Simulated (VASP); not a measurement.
# SrMg (Fm-3m) in VASP: a series of runs, part 2 of 2

VASP 6.6.1.

## (6) Single point, PBEsol

This run uses another cell than the first one, of 46.29 Å³/atom, 1.174 times its volume.

Contents of INCAR:

```
SYSTEM = SrMg
  ALGO = Normal
  EDIFF = 1E-7
  ENCUT = 520
  GGA = PS
  ISIF = 2
  ISMEAR = 1
  LASPH = .True.
  LCHARG = .False.
  LREAL = .False.
  LWAVE = .False.
  NBANDS = 13
  NELM = 80
  PREC = Accurate
  SIGMA = 0.15
```

Contents of KPOINTS:

```
k-points
0
Gamma
  7 7 7
  0 0 0
```

Contents of POSCAR:

```
SrMg
1.0
    0.0000000000      3.5904467551      3.5904467551
    3.5904467551      0.0000000000      3.5904467551
    3.5904467551      3.5904467551      0.0000000000
Sr Mg
1 1
Direct
    0.5000000000      0.5000000000      0.5000000000
    0.0000000000      0.0000000000      0.0000000000
```

Potentials or basis: VASP PAW PBE potentials, release 64 (Sr_sv, Mg).

The run is started by

```sh
> cat potpaw_PBE.64/Sr_sv/POTCAR potpaw_PBE.64/Mg/POTCAR > POTCAR
> mpirun -np 1 vasp_std > vasp.out
```

OUTCAR:

```text
SYSTEM = SrMg
   EDIFF = 1E-7
   ENCUT = 520
   GGA = PS
   ISIF = 2
   ISMEAR = 1
   LASPH = .True.
   LREAL = .False.
   NELM = 80
   PREC = Accurate

 ion  position               nearest neighbor table
   1  0.500  0.500  0.500-   2 3.59   2 3.59   2 3.59   2 3.59   2 3.59   2 3.59
   2  0.000  0.000  0.000-   1 3.59   1 3.59   1 3.59   1 3.59   1 3.59   1 3.59

  LATTYP: Found a face centered cubic cell.
 ALAT       =     7.1808935102

  Lattice vectors:

 A1 = (   0.0000000000,   3.5904467551,   3.5904467551)
 A2 = (   3.5904467551,   0.0000000000,   3.5904467551)
 A3 = (   3.5904467551,   3.5904467551,   0.0000000000)

Analysis of symmetry for initial positions (statically):
=====================================================================
 Subroutine PRICEL returns:
 Original cell was already a primitive cell.

 Routine SETGRP: Setting up the symmetry group for a
 face centered cubic supercell.

 Subroutine GETGRP returns: Found 48 space group operations
 (whereof 48 operations were pure point group operations)
 out of a pool of 48 trial point group operations.

The static configuration has the point symmetry O_h .

Analysis of symmetry for dynamics (positions and initial velocities):
=====================================================================
 Subroutine PRICEL returns:
 Original cell was already a primitive cell.

 Routine SETGRP: Setting up the symmetry group for a
 face centered cubic supercell.

 Subroutine GETGRP returns: Found 48 space group operations
 (whereof 48 operations were pure point group operations)
 out of a pool of 48 trial point group operations.

The dynamic configuration has the point symmetry O_h .

 Subroutine INISYM returns: Found 48 space group operations
 (whereof 48 operations are pure point group operations),
 and found     1 'primitive' translations

----------------------------------------------------------------------------------------
[... 116 lines left out ...]
   IVDW    =     0    specifies the selected vdW correction
   LEPSILON=     F    determine dielectric tensor
   LRPA    =     F    only Hartree local field effects (RPA)
 non-spin polarized calculation
 Methfessel and Paxton  Order N= 1 SIGMA  =   0.15
  energy-cutoff  :      520.00
  volume of cell :       92.57
 maximum number of plane-waves:      2521
 NGX is ok and might be reduce to    40
   NGX = 19   NGY = 19   NGZ = 19

 number of electron      12.0000000 magnetization

 Free energy of the ion-electron system (eV)
  ---------------------------------------------------
  ext. energy  EPLUGINS =         0.00000000
  ---------------------------------------------------
  free energy    TOTEN  =        -3.04024887 eV

  energy without entropy =       -3.04230844  energy(sigma->0) =       -3.04093539

 E-fermi :   0.9662     XC(G=0):  -7.2594

 val. band max:        0.9168112963   @ k =   0.2857   0.0000   0.0000
 cond. band min:       1.0670230511   @ k =  -0.4286   0.4286   0.0000
 fundamental gap:      0.1502117549
 Fermi energy:         0.9662284056

 k-point     1 :       0.0000    0.0000    0.0000
  band No.  band energies     occupation
      1     -35.5331      2.00000
      2     -17.5094      2.00000
      3     -17.5094      2.00000
      4     -17.5094      2.00000
      5      -3.3296      2.00000
      6       2.8387     -0.00000
      7       2.8387     -0.00000
      8       2.8387     -0.00000
      9       3.4527     -0.00000
     10       3.4527     -0.00000
     11       4.4562      0.00000
     12       4.4562      0.00000
     13       4.4562      0.00000
[... 290 lines left out ...]
  band No.  band energies     occupation
      1     -35.5317      2.00000
      2     -17.5318      2.00000
      3     -17.5302      2.00000
      4     -17.5204      2.00000
      5      -1.0866      2.00000
      6       0.3920      2.00000
      7       0.5982      2.00284
      8       1.5124     -0.00000
      9       3.4166     -0.00000
     10       4.3500      0.00000
     11       4.3709      0.00000
     12       5.0270      0.00000
     13       5.4133      0.00000

------------------------ aborting loop because EDIFF is reached ----------------------------------------

  FORCE on cell =-STRESS in cart. coord.  units (eV):
  Direction    XX          YY          ZZ          XY          YZ          ZX
  --------------------------------------------------------------------------------------
  -------------------------------------------------------------------------------------
  Total       -0.8128038     -0.8128038     -0.8128038     -0.0000000      0.0000000      0.0000000
  in kB      -14.0676276    -14.0676276    -14.0676276     -0.0000000      0.0000000      0.0000000
  external PRESSURE =     -14.0676276 kB  Pullay stress =       0.0000000 kB

 VOLUME and BASIS-vectors are now :
 -----------------------------------------------------------------------------
  energy-cutoff  :      520.00
  volume of cell :       92.57
      direct lattice vectors                 reciprocal lattice vectors
     0.000000000  3.590446755  3.590446755    -0.139258436  0.139258436  0.139258436
     3.590446755  0.000000000  3.590446755     0.139258436 -0.139258436  0.139258436
     3.590446755  3.590446755  0.000000000     0.139258436  0.139258436 -0.139258436

 POSITION                                       TOTAL-FORCE (eV/Angst)
 -----------------------------------------------------------------------------------
      3.59045      3.59045      3.59045        -0.000000     -0.000000     -0.000000
      0.00000      0.00000      0.00000         0.000000      0.000000      0.000000
 -----------------------------------------------------------------------------------
    total drift:                               -0.000000     -0.000000      0.000000

  FREE ENERGIE OF THE ION-ELECTRON SYSTEM (eV)
  ---------------------------------------------------
  free  energy   TOTEN  =        -3.0402488724 eV

  energy  without entropy=       -3.0423084368  energy(sigma->0) =       -3.04093539
```

OSZICAR:

```text
N       E                     dE             d eps       ncg     rms          rms(c)
DAV:   1     0.507658690942E+02    0.50766E+02   -0.52226E+03   520   0.721E+02
DAV:   2     0.941318212969E+00   -0.49825E+02   -0.48616E+02   655   0.161E+02
DAV:   3    -0.295574579913E+01   -0.38971E+01   -0.38630E+01   950   0.331E+01
DAV:   4    -0.304571754731E+01   -0.89972E-01   -0.89940E-01   652   0.446E+00
DAV:   5    -0.304706374958E+01   -0.13462E-02   -0.13461E-02   787   0.515E-01    0.137E+01
DAV:   6    -0.304215746620E+01    0.49063E-02   -0.15587E-02   603   0.109E+00    0.745E+00
DAV:   7    -0.304045820086E+01    0.16993E-02   -0.23650E-02   570   0.134E+00    0.393E-01
DAV:   8    -0.304020704695E+01    0.25115E-03   -0.25981E-03   837   0.300E-01    0.135E-01
DAV:   9    -0.304023503124E+01   -0.27984E-04   -0.51053E-05   653   0.592E-02    0.314E-02
DAV:  10    -0.304024978378E+01   -0.14753E-04   -0.13053E-05   797   0.256E-02    0.280E-02
DAV:  11    -0.304024925469E+01    0.52909E-06   -0.70859E-07   655   0.543E-03    0.296E-03
DAV:  12    -0.304024901795E+01    0.23674E-06   -0.50834E-08   420   0.123E-03    0.166E-03
DAV:  13    -0.304024889798E+01    0.11997E-06   -0.53901E-08   348   0.112E-03    0.974E-04
DAV:  14    -0.304024887237E+01    0.25605E-07   -0.21916E-08   305   0.744E-04
   1 F= -.30402489E+01 E0= -.30409354E+01  d E =0.205956E-02
```

stdout:

```text
POSCAR found type information on POSCAR SrMg
 POSCAR found :  2 types and       2 ions
 scaLAPACK will be used
 -----------------------------------------------------------------------------
|                                                                             |
|                                                                             |
|     You enforced a specific xc type in the INCAR file but a different       |
|     I HOPE YOU KNOW WHAT YOU ARE DOING!                                     |
|                                                                             |
 -----------------------------------------------------------------------------

 LDA part: xc-table for (Slater+PW92), standard interpolation
 POSCAR, INCAR and KPOINTS ok, starting setup
 FFT: planning ... GRIDC
 FFT: planning ... GRID_SOFT
 FFT: planning ... GRID
 WAVECAR not read
 entering main loop
```

Wall time 22 s (1 thread of Intel Xeon Platinum 8488C (Sapphire Rapids), shared host); peak memory 0.24 GiB.

What came out:

```
Free energy            : -3.0402 eV
Pressure               : -1.4 GPa
Band gap on the k mesh : zero (band 6 reaches 2.84 eV, above the bottom of band 7 at 0.60 eV)
```

Caveat: the PAW data sets were made with another functional, which shifts forces and pressure a little.

## (7) The runs side by side

| cell | gap on the mesh (eV) | pressure (GPa) |
| --- | --- | --- |
| a = 4.813 Å, angles 60.0°, 2 atoms | none | 1.0 |
| a = 4.882 Å, angles 60.0°, 2 atoms | none | 0.2 |
| a = 4.949 Å, angles 60.0°, 2 atoms | none | -0.5 |
| a = 5.014 Å, angles 60.0°, 2 atoms | none | -1.0 |
| a = 5.078 Å, angles 60.0°, 2 atoms | none | -1.4 |

Alike in all rows: task single point; level PBEsol; potentials or basis VASP PAW PBE potentials, release 64 (Sr_sv, Mg); no spin polarisation; k mesh 7 × 7 × 7; cutoff (eV) 520; smearing methfessel-paxton 0.15 eV.

Caveats: the PAW data sets were made with another functional, which shifts forces and pressure a little.

Total energies depend on the potentials used, so only differences within one code and one set of settings carry meaning.
